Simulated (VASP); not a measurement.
# Quasiparticle energies of Cu2O (Cuprite) in VASP

Aim: the quasiparticle gap of Cu2O (Cuprite), and what it costs to get it. The cell has space group Pn-3m. The start is a cell from a database of measured crystal structures.

Main program and level: VASP 6.6.1; LDA, no spin polarisation; plane waves and PAW (Cu_GW, O_GW), in the first sound run; inputs show where later runs differ.

**What experiment says.**

“Importance of surface oxygen vacancies for ultrafast hot carrier relaxation and transport in Cu2O” (2021, arxiv:2103.03167) quotes from earlier work for Cu2O, cuprite (literature value for bulk): band gap (direct band gap, experimental column) 2.17 eV.

The database entry behind the starting cell differs from later determinations by our own check (0.1 to 0.3 % short, probably kX units), so it need not match the best structure at ambient conditions.

## (1) The structure

The structure is cubic, space group Pn-3m (No. 224). Conventional cell: a = 4.260 Å, b = 4.260 Å, c = 4.260 Å, α = 90.00°, β = 90.00°, γ = 90.00°. Nearest to Cu lie 2 O at 1.84 Å. O has 4 Cu at 1.84 Å nearest. Farther neighbours and most contacts between anions are not listed.

Structure file:

```xyz
6
Lattice="4.2600 0.0000 0.0000 0.0000 4.2600 0.0000 0.0000 0.0000 4.2600" Properties=species:S:1:pos:R:3 pbc="T T T"
Cu    1.0650    1.0650    1.0650
Cu    1.0650    3.1950    3.1950
Cu    3.1950    3.1950    1.0650
Cu    3.1950    1.0650    3.1950
O     0.0000    0.0000    0.0000
O     2.1300    2.1300    2.1300
```

## (2) Ground state

The orbitals come from a self-consistent LDA run with a tight EDIFF and a narrow smearing. KPOINTS_OPT adds the bands along a path, which shows whether the mesh holds the band edges.

Input file INCAR:

```
SYSTEM = Cu2O
PREC = Accurate
ENCUT = 440
EDIFF = 1E-08
NELM = 100
ISMEAR = 0
SIGMA = 0.01
LREAL = .FALSE.
ALGO = Normal
GGA = CA
NBANDS = 34
LASPH = .TRUE.
LORBIT = 11
LWAVE = .TRUE.
LCHARG = .FALSE.
KPAR = 8
```

Input file POSCAR:

```
Cu2O
1.0
    4.2600000000      0.0000000000      0.0000000000
    0.0000000000      4.2600000000      0.0000000000
    0.0000000000      0.0000000000      4.2600000000
Cu O
4 2
Direct
    0.2500000000      0.2500000000      0.2500000000
    0.2500000000      0.7500000000      0.7500000000
    0.7500000000      0.7500000000      0.2500000000
    0.7500000000      0.2500000000      0.7500000000
    0.0000000000      0.0000000000      0.0000000000
    0.5000000000      0.5000000000      0.5000000000
```

Input file KPOINTS:

```
Automatic mesh
0
Gamma
4 4 4
0 0 0
```

Input file KPOINTS_OPT:

```
Line mode
12
Line-mode
Reciprocal
  0.00000000   0.00000000   0.00000000 GAMMA
  0.00000000   0.50000000   0.00000000 X

  0.00000000   0.50000000   0.00000000 X
  0.50000000   0.50000000   0.00000000 M

  0.50000000   0.50000000   0.00000000 M
  0.00000000   0.00000000   0.00000000 GAMMA

  0.00000000   0.00000000   0.00000000 GAMMA
  0.50000000   0.50000000   0.50000000 R

  0.50000000   0.50000000   0.50000000 R
  0.00000000   0.50000000   0.00000000 X

  0.50000000   0.50000000   0.00000000 M
  0.50000000   0.50000000   0.50000000 R
```

The projector-augmented-wave data sets are Cu_GW and O_GW (LDA family, release 64).

On the command line:

```console
mpirun -np 8 vasp_std
```

What it wrote:

```text
[banner, memory and clock lines left out]
running    8 mpi-ranks, on    1 nodes
 distrk:  each k-point on    1 cores,    8 groups
 distr:  one band on    1 cores,    1 groups

 POSCAR found type information on POSCAR CuO
 POSCAR found :  2 types and       6 ions
|                                                                             |
|           W    W    AA    RRRRR   N    N  II  N    N   GGGG   !!!           |
|           W    W   A  A   R    R  NN   N  II  NN   N  G    G  !!!           |
|           W    W  A    A  R    R  N N  N  II  N N  N  G       !!!           |
|           W WW W  AAAAAA  RRRRR   N  N N  II  N  N N  G  GGG   !            |
|           WW  WW  A    A  R   R   N   NN  II  N   NN  G    G                |
|           W    W  A    A  R    R  N    N  II  N    N   GGGG   !!!           |
|                                                                             |
|     For optimal performance we recommend to set                             |
|       NCORE = 2 up to number-of-cores-per-socket                            |
|     NCORE specifies how many cores store one orbital (NPAR=cpu/NCORE).      |
|     This setting can greatly improve the performance of VASP for DFT.       |
|     The default, NCORE=1 might be grossly inefficient on modern             |
|     multi-core architectures or massively parallel machines. Do your        |
|     Unfortunately you need to use the default for GW and RPA                |
|     calculations (for HF NCORE is supported but not extensively tested      |
|     yet).                                                                   |
|                                                                             |

 LDA part: xc-table for (Slater(with rela. corr.)+CA(PZ))
 , standard interpolation
 POSCAR, INCAR and KPOINTS ok, starting setup
 FFT: planning ... GRIDC
 FFT: planning ... GRID_SOFT
 FFT: planning ... GRID
 WAVECAR not read
 entering main loop
       N       E                     dE             d eps       ncg     rms          rms(c)
DAV:   1     0.574014978009E+03    0.57401E+03   -0.26713E+04   688   0.164E+03
DAV:   2     0.198639873835E+02   -0.55415E+03   -0.53128E+03   786   0.551E+02
DAV:   3    -0.359238214053E+02   -0.55788E+02   -0.54142E+02   916   0.191E+02
DAV:   4    -0.385676840532E+02   -0.26439E+01   -0.26154E+01  1006   0.455E+01
DAV:   5    -0.386502665404E+02   -0.82582E-01   -0.82289E-01   922   0.783E+00    0.217E+01
DAV:   6    -0.364551575823E+02    0.21951E+01   -0.67738E+01   908   0.119E+02    0.389E+01
DAV:   7    -0.328812905009E+02    0.35739E+01   -0.11337E+01   848   0.655E+01    0.120E+01
DAV:   8    -0.326852457119E+02    0.19604E+00   -0.32549E+00  1014   0.210E+01    0.427E+00
DAV:   9    -0.326323315993E+02    0.52914E-01   -0.17872E-01   988   0.511E+00    0.515E-01
DAV:  10    -0.326299857766E+02    0.23458E-02   -0.21900E-02   912   0.150E+00    0.198E-01
DAV:  11    -0.326296051642E+02    0.38061E-03   -0.42100E-03  1040   0.751E-01    0.109E-01
DAV:  12    -0.326294523990E+02    0.15277E-03   -0.39918E-04   960   0.287E-01    0.233E-02
DAV:  13    -0.326294496946E+02    0.27044E-05   -0.96781E-05  1054   0.762E-02    0.783E-03
DAV:  14    -0.326294497753E+02   -0.80707E-07   -0.44707E-06   814   0.219E-02    0.551E-03
DAV:  15    -0.326294498656E+02   -0.90347E-07   -0.41622E-07  1108   0.665E-03    0.465E-03
DAV:  16    -0.326294494933E+02    0.37231E-06   -0.11610E-06  1084   0.140E-02    0.847E-04
DAV:  17    -0.326294494994E+02   -0.60654E-08   -0.77190E-08   728   0.231E-03
   1 F= -.32629449E+02 E0= -.32629449E+02  d E =-.161288E-70
 Start KPOINTS_OPT (optional k-point list driver)
k-point batch [1-10\72]
       N       E                     dE             ncg
DAV:   1     0.530682453354E+04    0.10259E+04      680
DAV:   2    -0.910021939232E+02   -0.53978E+04      780
DAV:   3    -0.578316424588E+03   -0.48731E+03      896
DAV:   4    -0.606835228266E+03   -0.28519E+02      968
DAV:   5    -0.607719434631E+03   -0.88421E+00      992
DAV:   6    -0.607741178757E+03   -0.21744E-01     1006
DAV:   7    -0.607741647933E+03   -0.46918E-03      936
DAV:   8    -0.607741663204E+03   -0.15271E-04     1002
DAV:   9    -0.607741663539E+03   -0.33496E-06      896
DAV:  10    -0.607741663548E+03   -0.96470E-08      656
[...]
k-point batch [71-72\72]
       N       E                     dE             ncg
DAV:   1     0.147501037656E+05   -0.26815E+04      136
DAV:   2     0.136745802411E+05   -0.10755E+04      158
DAV:   3     0.135987306886E+05   -0.75850E+02      172
DAV:   4     0.135938893734E+05   -0.48413E+01      224
DAV:   5     0.135937869878E+05   -0.10239E+00      166
DAV:   6     0.135937830976E+05   -0.38902E-02      208
DAV:   7     0.135937830388E+05   -0.58800E-04      156
DAV:   8     0.135937830352E+05   -0.36483E-05      224
DAV:   9     0.135937830351E+05   -0.58526E-07      154
DAV:  10     0.135937830351E+05   -0.28140E-08      136
 writing wavefunctions
```

It took 65 s on 8 MPI ranks of AMD EPYC 7R43, shared host; peak memory 1.2 GiB; 8.5 min of CPU time.

The logs omit lines about the potential files and the build; timing stands in the text.

From OUTCAR (step 2):

```text
ion  position               nearest neighbor table
   1  0.250  0.250  0.250-   5 1.84   6 1.84
   2  0.250  0.750  0.750-   5 1.84   6 1.84
   3  0.750  0.750  0.250-   5 1.84   6 1.84
   4  0.750  0.250  0.750-   5 1.84   6 1.84
   5  0.000  0.000  0.000-   1 1.84   2 1.84   3 1.84   4 1.84
   6  0.500  0.500  0.500-   1 1.84   2 1.84   3 1.84   4 1.84

  LATTYP: Found a simple cubic cell.
 ALAT       =     4.2600000000

 Subroutine GETGRP returns: Found 48 space group operations
 (whereof 24 operations were pure point group operations)

The static configuration has the point symmetry T_d .
 The point group associated with its full space group is O_h .

 Found     10 irreducible k-points:

   k-points           NKPTS =     10   k-points in BZ     NKDIM =     10   number of bands    NBANDS=     34

   dimension x,y,z NGX =    30 NGY =   30 NGZ =   30
   dimension x,y,z NGXF=    60 NGYF=   60 NGZF=   60

   ENCUT  =  440.0 eV  32.34 Ry    5.69 a.u.   7.29  7.29  7.29*2*pi/ulx,y,z

   NELECT =      56.0000    total number of electrons

 k-points in reciprocal lattice and weights: Automatic mesh
   0.00000000  0.00000000  0.00000000       0.016
   0.25000000  0.00000000  0.00000000       0.094
   0.50000000  0.00000000  0.00000000       0.047
   0.25000000  0.25000000  0.00000000       0.188
   0.50000000  0.25000000  0.00000000       0.188
   0.50000000  0.50000000  0.00000000       0.047
   0.25000000  0.25000000  0.25000000       0.125
   0.50000000  0.25000000  0.25000000       0.188
   0.50000000  0.50000000  0.25000000       0.094
   0.50000000  0.50000000  0.50000000       0.016

 average (electrostatic) potential at core
       1 -56.4649       2 -56.4649       3 -56.4649       4 -56.4649       5 -74.5646
       6 -74.5646

 E-fermi :   3.1788

 k-point     1 :       0.0000    0.0000    0.0000
  band No.  band energies     occupation
    ...
     24       1.4907      2.00000
     25       1.4907      2.00000
     26       3.0544      2.00000
     27       3.0544      2.00000
     28       3.0544      2.00000
     29       3.5967      0.00000
     30       4.2718      0.00000
     31       4.2718      0.00000
     32      10.9320      0.00000
     33      10.9320      0.00000
    ...

 k-point     2 :       0.2500    0.0000    0.0000
  band No.  band energies     occupation
    ...
     24       1.5066      2.00000
     25       1.5066      2.00000
     26       1.6899      2.00000
     27       2.9013      2.00000
     28       2.9013      2.00000
     29       4.1271      0.00000
     30       5.1901      0.00000
     31       5.6454      0.00000
     32      10.0182      0.00000
     33      10.3938      0.00000
    ...

 k-point     3 :       0.5000    0.0000    0.0000
  band No.  band energies     occupation
    ...
     24       1.3736      2.00000
     25       1.8705      2.00000
     26       1.8705      2.00000
     27       2.6457      2.00000
     28       2.6457      2.00000
     29       5.3249      0.00000
     30       5.3249      0.00000
     31       7.2700      0.00000
     32       7.2700      0.00000
     33      10.3855      0.00000
    ...

  Total       -4.9664153     -4.9664153     -4.9664153     -0.0000000      0.0000000     -0.0000000
  in kB     -102.9259342   -102.9259342   -102.9259342     -0.0000000      0.0000000     -0.0000000
  external PRESSURE =    -102.9259342 kB  Pullay stress =       0.0000000 kB

  energy-cutoff  :      440.00
  volume of cell :       77.31
      direct lattice vectors                 reciprocal lattice vectors
     4.260000000  0.000000000  0.000000000     0.234741784  0.000000000  0.000000000
     0.000000000  4.260000000  0.000000000     0.000000000  0.234741784  0.000000000
     0.000000000  0.000000000  4.260000000     0.000000000  0.000000000  0.234741784

 POSITION                                       TOTAL-FORCE (eV/Angst)
 -----------------------------------------------------------------------------------
      1.06500      1.06500      1.06500         0.000000      0.000000     -0.000000
      1.06500      3.19500      3.19500        -0.000000     -0.000000      0.000000
      3.19500      3.19500      1.06500         0.000000      0.000000      0.000000
      3.19500      1.06500      3.19500        -0.000000     -0.000000      0.000000
      0.00000      0.00000      0.00000        -0.000000      0.000000     -0.000000
      2.13000      2.13000      2.13000        -0.000000      0.000000     -0.000000
 -----------------------------------------------------------------------------------
    total drift:                                0.000000      0.000000      0.000000

  FREE ENERGIE OF THE ION-ELECTRON SYSTEM (eV)
  ---------------------------------------------------
  free  energy   TOTEN  =       -32.6294494994 eV

  energy  without entropy=      -32.6294494994  energy(sigma->0) =      -32.62944950

 total charge
# of ion       s       p       d       f       tot
--------------------------------------------------
    1        0.425   0.325   9.145   0.018   9.913
    2        0.425   0.325   9.145   0.018   9.913
    3        0.425   0.325   9.145   0.018   9.913
    4        0.425   0.325   9.145   0.018   9.913
    5        1.512   3.428   0.000   0.000   4.940
    6        1.512   3.428   0.000   0.000   4.940
--------------------------------------------------
tot          4.724   8.155  36.581   0.071  49.532

[... 3 further parts left out ...]
```

This step gave:

| Property | Result |
| --- | --- |
| free energy (TOTEN) | -32.63 eV |
| Fermi energy | 3.179 eV |
| pressure | -10.29 GPa |
| least gap on mesh and path | 0.5423 eV |
| least direct gap on mesh and path | 0.5423 eV |

The highest empty bands on the path are converged less tightly, to about 0.1 eV. The electronic bands at the labelled points (eV, zero at the valence-band top; v1 is the highest filled band, c1 the lowest empty one):

| point | v4 | v3 | v2 | v1 | c1 | c2 | c3 | c4 |
| --- | --- | --- | --- | --- | --- | --- | --- | --- |
| Γ | -1.56 | 0.00 | 0.00 | 0.00 | 0.54 | 1.22 | 1.22 | 7.88 |
| 0.45 of the way | -1.57 | -1.24 | -0.13 | -0.13 | 0.99 | 1.99 | 2.49 | 7.23 |
| X | -1.18 | -1.18 | -0.41 | -0.41 | 2.27 | 2.27 | 4.22 | 4.22 |
| 0.55 of the way | -1.24 | -1.24 | -0.57 | -0.57 | 2.21 | 2.21 | 3.87 | 3.87 |
| M | -1.20 | -1.20 | -0.67 | -0.67 | 1.91 | 1.91 | 3.85 | 3.85 |
| 0.55 of the way | -1.52 | -1.19 | -0.54 | -0.24 | 1.35 | 2.48 | 3.01 | 5.72 |
| Γ | -1.56 | 0.00 | 0.00 | 0.00 | 0.54 | 1.22 | 1.22 | 7.88 |
| 0.55 of the way | -1.42 | -0.85 | -0.85 | -0.56 | 2.04 | 3.18 | 3.18 | 4.37 |
| R | -1.02 | -0.57 | -0.57 | -0.57 | 2.44 | 2.44 | 2.44 | 4.86 |
| 0.55 of the way | -1.33 | -1.11 | -0.67 | -0.57 | 2.32 | 2.80 | 3.19 | 4.42 |
| X | -1.18 | -1.18 | -0.41 | -0.41 | 2.27 | 2.27 | 4.22 | 4.22 |
| jump to M | -1.20 | -1.20 | -0.67 | -0.67 | 1.91 | 1.91 | 3.85 | 3.85 |
| 0.45 of the way | -0.99 | -0.99 | -0.86 | -0.60 | 1.71 | 3.31 | 3.39 | 3.39 |
| R | -1.02 | -0.57 | -0.57 | -0.57 | 2.44 | 2.44 | 2.44 | 4.86 |

Of the projections kept (Cu, O), the largest for each band there; the rest of the weight can lie on other orbitals:

| point | v4 | v3 | v2 | v1 | c1 | c2 | c3 | c4 |
| --- | --- | --- | --- | --- | --- | --- | --- | --- |
| Γ | Cu 1.00 | Cu 0.85 | Cu 0.85 | Cu 0.85 | Cu 0.85 | Cu 1.00 | Cu 1.00 | Cu 0.65 |
| X | Cu 0.83 | Cu 0.83 | Cu 0.87 | Cu 0.87 | Cu 0.63 | Cu 0.63 | Cu 1.00 | Cu 1.00 |
| M | Cu 0.84 | Cu 0.84 | Cu 0.87 | Cu 0.87 | Cu 0.87 | Cu 0.87 | Cu 0.51 | Cu 0.51 |
| Γ | Cu 1.00 | Cu 0.85 | Cu 0.85 | Cu 0.85 | Cu 0.85 | Cu 1.00 | Cu 1.00 | Cu 0.65 |
| R | Cu 0.97 | Cu 0.92 | Cu 0.92 | Cu 0.92 | Cu 0.55 | Cu 0.55 | Cu 0.55 | Cu 0.63 |
| X | Cu 0.83 | Cu 0.83 | Cu 0.87 | Cu 0.87 | Cu 0.63 | Cu 0.63 | Cu 1.00 | Cu 1.00 |

The cell has a gap of 0.542 eV on mesh and path and a pressure of -10.3 GPa, which holds the misfit of the given cell and coordinates with this functional, and any error of cutoff, mesh and data sets.

## (3) Empty bands

ALGO = Exact makes the empty bands from the converged ground state in one step. LOPTICS writes the k-derivatives of the orbitals (WAVEDER), which give the long-wavelength limit of the screening.

Input file INCAR:

```
SYSTEM = Cu2O
PREC = Accurate
ENCUT = 440
ISMEAR = 0
SIGMA = 0.01
LREAL = .FALSE.
GGA = CA
NBANDS = 128
LASPH = .TRUE.
ALGO = Exact
NELM = 1
LWAVE = .TRUE.
LCHARG = .FALSE.
LOPTICS = .TRUE.
NEDOS = 1000
CSHIFT = 0.1
```

POSCAR is that of step 2.

KPOINTS is that of step 2.

On the command line:

```console
mpirun -np 8 vasp_std
```

What it wrote:

```text
[banner, memory and clock lines left out]
running    8 mpi-ranks, on    1 nodes
 distrk:  each k-point on    8 cores,    1 groups
 distr:  one band on    1 cores,    8 groups

 POSCAR found type information on POSCAR CuO
 POSCAR found :  2 types and       6 ions
 [... a notice as in an earlier step ...]

 LDA part: xc-table for (Slater(with rela. corr.)+CA(PZ))
 , standard interpolation
 found WAVECAR, reading the header
  number of bands has changed, file:    34 present:   128
  trying to continue reading WAVECAR, but it might fail
 POSCAR, INCAR and KPOINTS ok, starting setup
 FFT: planning ... GRIDC
 FFT: planning ... GRID_SOFT
 FFT: planning ... GRID
 reading WAVECAR
 random initialization beyond band           34
 the WAVECAR file was read successfully
 initial charge from wavefunction
 entering main loop
       N       E                     dE             d eps       ncg     rms          rms(c)
DIA:   1    -0.326294495040E+02   -0.32629E+02    0.00000E+00     0   0.000E+00
   1 F= -.32629450E+02 E0= -.32629450E+02  d E =-.196261E-37
 writing wavefunctions
 optical routines
 imaginary and real dielectric function
 recalculating local potential from charge density
 direction            1
 direction            2
 direction            3
```

The job ended after 48 s (8 MPI ranks; peak memory 1.6 GiB).

OUTCAR, selected parts (step 3):

```text
 Found     10 irreducible k-points:

   k-points           NKPTS =     10   k-points in BZ     NKDIM =     10   number of bands    NBANDS=    128

   NELECT =      56.0000    total number of electrons

 E-fermi :   3.1431

 k-point     1 :       0.0000    0.0000    0.0000
  band No.  band energies     occupation
    ...
     24       1.4908      2.00000
     25       1.4908      2.00000
     26       3.0544      2.00000
     27       3.0544      2.00000
     28       3.0544      2.00000
     29       3.5967      0.00000
     30       4.2718      0.00000
     31       4.2718      0.00000
     32      10.9320      0.00000
     33      10.9320      0.00000
    ...

 k-point     2 :       0.2500    0.0000    0.0000
  band No.  band energies     occupation
    ...
     24       1.5067      2.00000
     25       1.5067      2.00000
     26       1.6900      2.00000
     27       2.9014      2.00000
     28       2.9014      2.00000
     29       4.1271      0.00000
     30       5.1901      0.00000
     31       5.6454      0.00000
     32      10.0183      0.00000
     33      10.3913      0.00000
    ...

  Total       -4.9753189     -4.9753189     -4.9753189     -0.0000000      0.0000000     -0.0000000
  in kB     -103.1104553   -103.1104553   -103.1104553     -0.0000000      0.0000000     -0.0000000
  external PRESSURE =    -103.1104553 kB  Pullay stress =       0.0000000 kB

 POSITION                                       TOTAL-FORCE (eV/Angst)
 -----------------------------------------------------------------------------------
      1.06500      1.06500      1.06500         0.000000     -0.000000     -0.000000
      1.06500      3.19500      3.19500        -0.000000      0.000000      0.000000
      3.19500      3.19500      1.06500        -0.000000     -0.000000     -0.000000
      3.19500      1.06500      3.19500         0.000000      0.000000      0.000000
      0.00000      0.00000      0.00000         0.000000     -0.000000      0.000000
      2.13000      2.13000      2.13000         0.000000     -0.000000      0.000000
 -----------------------------------------------------------------------------------
    total drift:                                0.000000      0.000000      0.000000

  FREE ENERGIE OF THE ION-ELECTRON SYSTEM (eV)
  ---------------------------------------------------
  free  energy   TOTEN  =       -32.6294495040 eV

  energy  without entropy=      -32.6294495040  energy(sigma->0) =      -32.62944950

 plasma frequency squared (from intraband transitions) (eV^2)
  --------------------------------------------------------------------------------------
       0.000      -0.000      -0.000
      -0.000       0.000      -0.000
      -0.000       0.000       0.000

[... 8 parts as in an earlier step ...]

[... 5 further parts left out ...]
```

The gap is read on the k-mesh alone, so it is an upper bound where the band edges lie off the mesh.

A gap read on the k-mesh alone can miss the band edges.

This step gave:

```
gap on the k-mesh              : 0.5423 eV
least direct gap on the k-mesh : 0.5423 eV
```

WAVECAR now holds 128 bands for 56 electrons. Its independent-particle dielectric tensor has xx, yy, zz = 11.7, 11.7, 11.7 on this mesh, which isn't tested for convergence in mesh or bands and lacks local fields.

[end of part 1 of 3]

[Lines on the potential files, build, host, timing and source positions are cut from VASP's logs without a mark.]

[Logs are printed without paths, hosts, clocks, repeated set-up lines and the standing remarks that a program may print on its own settings, such as how far it seeks lower states.]

[Hosts, paths, dates, database ids (printed as entryN), source tags and the programs' standing remarks are cut or masked in the printed files.]

[Pressures printed for these runs are not shown converged in the cutoff: they can be off by several GPa and have the wrong sign.]

[In band tables of VASP the shares of atoms and orbitals are scaled to a sum of 1 inside the atoms' spheres.]
